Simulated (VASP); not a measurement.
# Sr3CdO4 (P1) in VASP: single point with PBEsol

Aim: the single point of Sr3CdO4 with PBEsol.

All numbers are computed with VASP 6.6.1; they aren't measurements. Logs are shortened: lines on timing, memory, paths and dates and some standing lists are left out, and cuts for length are marked.

## Step 1: The cell of the first run

The typed cell holds 16 atoms: a = 7.183 Å, b = 7.183 Å, c = 7.183 Å, α = 60.00°, β = 60.00°, γ = 60.00°.

## Step 2: Single point, PBEsol

INCAR

```
SYSTEM = Sr3CdO4
PREC = Accurate ; ENCUT = 520
EDIFF = 1E-6 ; ISMEAR = -1
SIGMA = 0.0388 ; LREAL = Auto
LASPH = .True. ; NELM = 120
ALGO = Normal ; ISIF = 2
LWAVE = .False. ; LCHARG = .False.
GGA = PS ; NBANDS = 80
GGA_COMPAT = .False. ; ISYM = -1
```

KPOINTS

```
explicit points
4
Reciprocal
  0.25000000   0.25000000   0.25000000 2
  0.25000000   0.25000000   0.75000000 2
  0.25000000   0.75000000   0.25000000 2
  0.25000000   0.75000000   0.75000000 2
```

POSCAR

```
Sr3CdO4
1.0
   -5.0791974979      5.0791974979      0.0000000000
    0.0000000000      5.0791974979     -5.0791974979
   -5.0791974979      0.0000000000     -5.0791974979
Sr Cd O
6 2 8
Direct
    0.4974961106      0.5016969710     -0.0080067767
   -0.0033904962     -0.0052905996      0.5122608446
    0.5060919567     -0.0017274382     -0.0092520521
    0.0041613857      0.4975692520      0.4930155799
   -0.0001358482      0.5054830022     -0.0051917650
    0.5035929398     -0.0118034394      0.5083117955
    0.5092762195      0.4968338997      0.4991248127
   -0.0131890914      0.0083349781      0.0089100690
    0.7428339815      0.7489227386      0.7543594242
    0.2541481209      0.2624699080      0.2361098383
    0.2585287342      0.7598382425      0.2355947963
    0.7765725790      0.2270351764      0.7529755442
    0.7373938504      0.7525484098      0.2644240553
    0.2114221785      0.2857254518      0.7515425422
    0.7494544171      0.2691340513      0.2292647609
    0.2543345677      0.7350754724      0.7678087929
```

Potentials or basis: VASP PAW PBE potentials, release 64 (Sr_sv, Cd, O).

On the command line:

```sh
> cat potpaw_PBE.64/Sr_sv/POTCAR potpaw_PBE.64/Cd/POTCAR potpaw_PBE.64/O/POTCAR > POTCAR
> mpirun -np 1 vasp_std > vasp.out
```

OUTCAR:

```text
SYSTEM = Sr3CdO4
   PREC = Accurate
   ENCUT = 520
   EDIFF = 1E-6
   ISMEAR = -1
   LREAL = Auto
   LASPH = .True.
   NELM = 120
   ISIF = 2
   GGA = PS
   ISYM = -1

 ion  position               nearest neighbor table
   1  0.497  0.502  0.992-  16 2.37  10 2.45  15 2.49   9 2.50  11 2.55  12 2.62   6 3.48   7 3.52
                             8 3.53   5 3.55   4 3.57   3 3.59   3 3.59   4 3.61   5 3.63   8 3.66
   2  0.997  0.995  0.512-  12 2.41   9 2.54  11 2.60  16 2.61  10 2.67  15 2.70   3 3.48   5 3.49
                             7 3.55   4 3.57   6 3.58   8 3.58   8 3.60   6 3.60   4 3.61   7 3.63
   3  0.506  0.998  0.991-   9 2.47  11 2.47  12 2.54  13 2.57  10 2.59  14 2.72   2 3.48   6 3.51
                             5 3.54   7 3.56   8 3.56   1 3.59   1 3.59   7 3.63   8 3.63   5 3.64
   4  0.004  0.498  0.493-  14 2.38  10 2.50  13 2.52  12 2.54   9 2.60  11 2.62   7 3.54   6 3.56
                             5 3.57   1 3.57   2 3.57   8 3.58   1 3.61   8 3.61   2 3.61   5 3.62
   5  1.000  0.505  0.995-  14 2.36  16 2.46  15 2.47  10 2.52   9 2.53  13 2.63   2 3.49   3 3.54
                             1 3.55   4 3.57   8 3.57   7 3.57   7 3.61   8 3.62   4 3.62   1 3.63
   6  0.504  0.988  0.508-  13 2.44   9 2.47  16 2.55  10 2.65  15 2.68  14 2.76   1 3.48   3 3.51
                             8 3.53   7 3.54   4 3.56   2 3.58   2 3.60   4 3.62   7 3.64   8 3.66
   7  0.509  0.497  0.499-  13 2.46  15 2.53  16 2.58  14 2.60  11 2.61  12 2.65   1 3.52   4 3.54
                             6 3.54   2 3.55   3 3.56   5 3.57   5 3.61   3 3.63   2 3.63   6 3.64
   8  0.987  0.008  0.009-  12 2.38  15 2.45  11 2.54  14 2.56  13 2.57  16 2.62   1 3.53   6 3.53
                             3 3.56   5 3.57   4 3.58   2 3.58   2 3.60   4 3.61   5 3.62   3 3.63
   9  0.743  0.749  0.754-   6 2.47   3 2.47   1 2.50   5 2.53   2 2.54   4 2.60
  10  0.254  0.262  0.236-   1 2.45   4 2.50   5 2.52   3 2.59   6 2.65   2 2.67
  11  0.259  0.760  0.236-   3 2.47   8 2.54   1 2.55   2 2.60   7 2.61   4 2.62
  12  0.777  0.227  0.753-   8 2.38   2 2.41   4 2.54   3 2.54   1 2.62   7 2.65
  13  0.737  0.753  0.264-   6 2.44   7 2.46   4 2.52   8 2.57   3 2.57   5 2.63
  14  0.211  0.286  0.752-   5 2.36   4 2.38   8 2.56   7 2.60   3 2.72   6 2.76
  15  0.749  0.269  0.229-   8 2.45   5 2.47   1 2.49   7 2.53   6 2.68   2 2.70
  16  0.254  0.735  0.768-   1 2.37   5 2.46   6 2.55   7 2.58   2 2.61   8 2.62

IMPORTANT INFORMATION: All symmetrisations will be switched off!
NOSYMM: (Re-)initialisation of all symmetry stuff for point group C_1.

----------------------------------------------------------------------------------------

                                     Primitive cell

  volume of cell :     262.0688

  direct lattice vectors                    reciprocal lattice vectors
    -5.079197498  5.079197498  0.000000000    -0.098440748  0.098440748  0.098440748
     0.000000000  5.079197498 -5.079197498     0.098440748  0.098440748 -0.098440748
    -5.079197498  0.000000000 -5.079197498    -0.098440748 -0.098440748 -0.098440748

  length of vectors
     7.183069988  7.183069988  7.183069988     0.170504377  0.170504377  0.170504377

  position of ions in fractional coordinates (direct lattice)
     0.497496111  0.501696971  0.991993223
     0.996609504  0.994709400  0.512260845
     0.506091957  0.998272562  0.990747948
     0.004161386  0.497569252  0.493015580
     0.999864152  0.505483002  0.994808235
     0.503592940  0.988196561  0.508311795
[... 8 lines left out ...]
     0.749454417  0.269134051  0.229264761
     0.254334568  0.735075472  0.767808793

  ion indices of the primitive-cell ions
   primitive index   ion index
                 1           1
                 2           2
                 3           3
                 4           4
                 5           5
                 6           6
[... 8 lines left out ...]
                15          15
                16          16

----------------------------------------------------------------------------------------

 KPOINTS: explicit points

Read explicit list of k-points.

 Found      4 k-points:

 Following reciprocal coordinates:
            Coordinates               Weight
  0.250000  0.250000  0.250000      0.250000
  0.250000  0.250000  0.750000      0.250000
  0.250000  0.750000  0.250000      0.250000
  0.250000  0.750000  0.750000      0.250000
   k-points           NKPTS =      4   k-points in BZ     NKDIM =      4   number of bands    NBANDS=     80
   number of dos      NEDOS =    301   number of ions     NIONS =     16
   total plane-waves  NPLWV = 157464
   dimension x,y,z NGX =    54 NGY =   54 NGZ =   54
   dimension x,y,z NGXF=   108 NGYF=  108 NGZF=  108
   ions per type =               6   2   8
   NGX,Y,Z   is equivalent  to a cutoff of  12.50, 12.50, 12.50 a.u.
   NGXF,Y,Z  is equivalent  to a cutoff of  25.00, 25.00, 25.00 a.u.
 SYSTEM =  Sr3CdO4
   PREC   = accura    normal or accurate (medium, high low for compatibility)
   ISTART =      0    job   : 0-new  1-cont  2-samecut
   ICHARG =      2    charge: 1-file 2-atom 10-const
   ISPIN  =      1    spin polarized calculation?
   LNONCOLLINEAR =      F non collinear calculations
   LSORBIT =      F    spin-orbit coupling
   LASPH  =      T    aspherical Exc in radial PAW
   ENCUT  =  520.0 eV  38.22 Ry    6.18 a.u.  13.36 13.36 13.36*2*pi/ulx,y,z
   NELM   =    120;   NELMIN=  2; NELMDL= -5     # of ELM steps
   EDIFF  = 0.1E-05   stopping-criterion for ELM
   LREAL  =      T    real-space projection
   EDIFFG = 0.1E-04   stopping-criterion for IOM
   NSW    =      0    number of steps for IOM
   IBRION =     -1    ionic relax: 0-MD 1-quasi-New 2-CG
   NFREE  =      0    steps in history (QN), initial steepest desc. (CG)
   ISIF   =      2    stress and relaxation
   ISYM   =     -1    0-nonsym 1-usesym 2-fastsym
   POTIM  = 0.5000    time-step for ionic-motion
   TEBEG  =    0.0;   TEEND  =   0.0 temperature during run
   PSTRESS=    0.0 pullay stress
   NELECT =     132.0000    total number of electrons
   NUPDOWN=      -1.0000    fix difference up-down
   EMIN   =  10.00;   EMAX   =-10.00  energy-range for DOS
   EFERMI =   0.00;   METHOD = LEGACY
   ISMEAR =    -1;   SIGMA  =   0.04  broadening in eV -4-tet -1-fermi 0-gaus
   EFERMI_NEDOS =   21; number of points for ismear=-14 and -15
   IALGO  =     38    algorithm
   IMIX   =      4    mixing-type and parameters
     AMIX     =   0.40;   BMIX     =  1.00
     AMIX_MAG =   1.60;   BMIX_MAG =  1.00
  volume/ion in A,a.u.               =      16.38       110.53
  Fermi-wavevector in a.u.,A,eV,Ry     =   1.302550  2.461462 23.084138  1.696636
  Thomas-Fermi vector in A             =   2.433611
   LORBIT       =      0    0 simple, 1 ext, 2 COOP (PROOUT), +10 PAW based schemes
   GGA     = PS    functional components
   LHFCALC =     F    Hartree Fock is set to
   AEXX    =    0.0000 exact exchange contribution
   IVDW    =     0    specifies the selected vdW correction
   LEPSILON=     F    determine dielectric tensor
   LRPA    =     F    only Hartree local field effects (RPA)
 non-spin polarized calculation
  energy-cutoff  :      520.00
  volume of cell :      262.07
 maximum number of plane-waves:      7075
 NGX is ok and might be reduce to    54
   NGX = 27   NGY = 27   NGZ = 27

 number of electron     132.0000000 magnetization

 Free energy of the ion-electron system (eV)
  ---------------------------------------------------
  ext. energy  EPLUGINS =         0.00000000
  ---------------------------------------------------
  free energy    TOTEN  =       -91.82467495 eV

  energy without entropy =      -91.82467495  energy(sigma->0) =      -91.82467495

 E-fermi :   1.9936     XC(G=0): -10.5115

 val. band max:        1.1550324886   @ k =   0.2500   0.2500   0.2500
 cond. band min:       2.7868854651   @ k =   0.2500   0.2500   0.2500
 fundamental gap:      1.6318529765
 Fermi energy:         1.9935637808

 k-point     1 :       0.2500    0.2500    0.2500
  band No.  band energies     occupation
      1     -30.9301      2.00000
      2     -30.8837      2.00000
      3     -30.7182      2.00000
      4     -30.4856      2.00000
      5     -30.2598      2.00000
      6     -30.2241      2.00000
[... 70 lines left out ...]
     77       8.2756      0.00000
     78       8.3659      0.00000

 k-point     2 :       0.2500    0.2500    0.7500
  band No.  band energies     occupation
      1     -30.9239      2.00000
      2     -30.8841      2.00000
      3     -30.7222      2.00000
      4     -30.4830      2.00000
      5     -30.2651      2.00000
      6     -30.2242      2.00000
[... 70 lines left out ...]
     77       7.7821      0.00000
     78       7.8548      0.00000

 k-point     3 :       0.2500    0.7500    0.2500
  band No.  band energies     occupation
      1     -30.9267      2.00000
      2     -30.8830      2.00000
      3     -30.7173      2.00000
      4     -30.4881      2.00000
      5     -30.2624      2.00000
      6     -30.2250      2.00000
[... 70 lines left out ...]
     77       7.6832      0.00000
     78       7.8599      0.00000

 k-point     4 :       0.2500    0.7500    0.7500
  band No.  band energies     occupation
      1     -30.9233      2.00000
      2     -30.8854      2.00000
      3     -30.7205      2.00000
      4     -30.4846      2.00000
      5     -30.2657      2.00000
      6     -30.2230      2.00000
[... 70 lines left out ...]
     77       7.7614      0.00000
     78       7.8520      0.00000
 [bands above 78 left out]

------------------------ aborting loop because EDIFF is reached ----------------------------------------

  FORCE on cell =-STRESS in cart. coord.  units (eV):
  Direction    XX          YY          ZZ          XY          YZ          ZX
  --------------------------------------------------------------------------------------
  -------------------------------------------------------------------------------------
  Total       -2.1129400     -3.0327525     -2.4692750     -0.1190022     -0.0029665      0.1189748
  in kB      -12.9176185    -18.5409617    -15.0960992     -0.7275289     -0.0181360      0.7273617
  external PRESSURE =     -15.5182265 kB  Pullay stress =       0.0000000 kB

 VOLUME and BASIS-vectors are now :
 -----------------------------------------------------------------------------
  energy-cutoff  :      520.00
  volume of cell :      262.07
      direct lattice vectors                 reciprocal lattice vectors
    -5.079197498  5.079197498  0.000000000    -0.098440748  0.098440748  0.098440748
     0.000000000  5.079197498 -5.079197498     0.098440748  0.098440748 -0.098440748
    -5.079197498  0.000000000 -5.079197498    -0.098440748 -0.098440748 -0.098440748

 POSITION                                       TOTAL-FORCE (eV/Angst)
 -----------------------------------------------------------------------------------
     -7.56541      5.07510     -7.58675        -0.674507     -0.063602     -0.123243
     -7.66385     10.11430     -7.65420         0.133582      0.575869      0.781810
     -7.60275      7.64096    -10.10263         0.025001     -0.338798     -0.764326
     -2.52526      2.54839     -5.03138         0.081135      0.249886     -0.022626
    -10.13133      7.64596     -7.62028        -0.219825     -0.281123     -0.349873
     -5.13966      7.57709     -7.60106         0.753094      0.200437     -0.317763
[... 8 lines left out ...]
     -4.97111      5.17361     -2.53147        -0.832663     -0.758876     -0.246503
     -5.19167      5.02541     -7.63345         0.951788      0.539222      0.168188
 -----------------------------------------------------------------------------------
    total drift:                               -0.000489      0.000713     -0.002849

  FREE ENERGIE OF THE ION-ELECTRON SYSTEM (eV)
  ---------------------------------------------------
  free  energy   TOTEN  =       -91.8246749502 eV

  energy  without entropy=      -91.8246749491  energy(sigma->0) =      -91.82467495
```

Run time: 5.3 min. Hardware: 1 thread of Intel Xeon Platinum 8259CL at 2.50GHz (Skylake/Cascade Lake), shared host; peak memory 0.41 GiB.

Results:

```
Free energy            : -91.8247 eV
Pressure               : -1.6 GPa
Largest force          : 1.636 eV/Å
Band gap on the k mesh : 1.63 eV
```

Forces on the atoms (eV/Å):
```
Sr  -0.675 -0.064 -0.123
Sr   0.134  0.576  0.782
Sr   0.025 -0.339 -0.764
Sr   0.081  0.250 -0.023
Sr  -0.220 -0.281 -0.350
Sr   0.753  0.200 -0.318
Cd   0.506 -0.016  0.020
Cd  -0.169  0.272 -0.019
O    0.276  0.549  0.036
O   -0.356 -0.609  0.074
O    0.126 -0.369 -0.261
O    0.285 -0.137 -0.332
O    0.177 -0.124  0.154
O   -1.064  0.312  1.204
O   -0.833 -0.759 -0.247
O    0.952  0.539  0.168
```

Stress tensor (GPa, compression positive):
```
-1.29 -0.07  0.07
-0.07 -1.85  0.00
 0.07  0.00 -1.51
```

Levels at points of the mesh, in eV from the valence-band top:
```tsv
k point	band 64	band 65	band 66	band 67	band 68	band 69
(0.25, 0.25, 0.25)	-0.09	-0.02	0.00	1.63	4.34	4.49
```

Caveat: the atoms stand as in a frame of molecular dynamics; the PAW data sets were made with another functional, which shifts forces and pressure a little; a shifted mesh leaves out Γ, where band edges can lie.
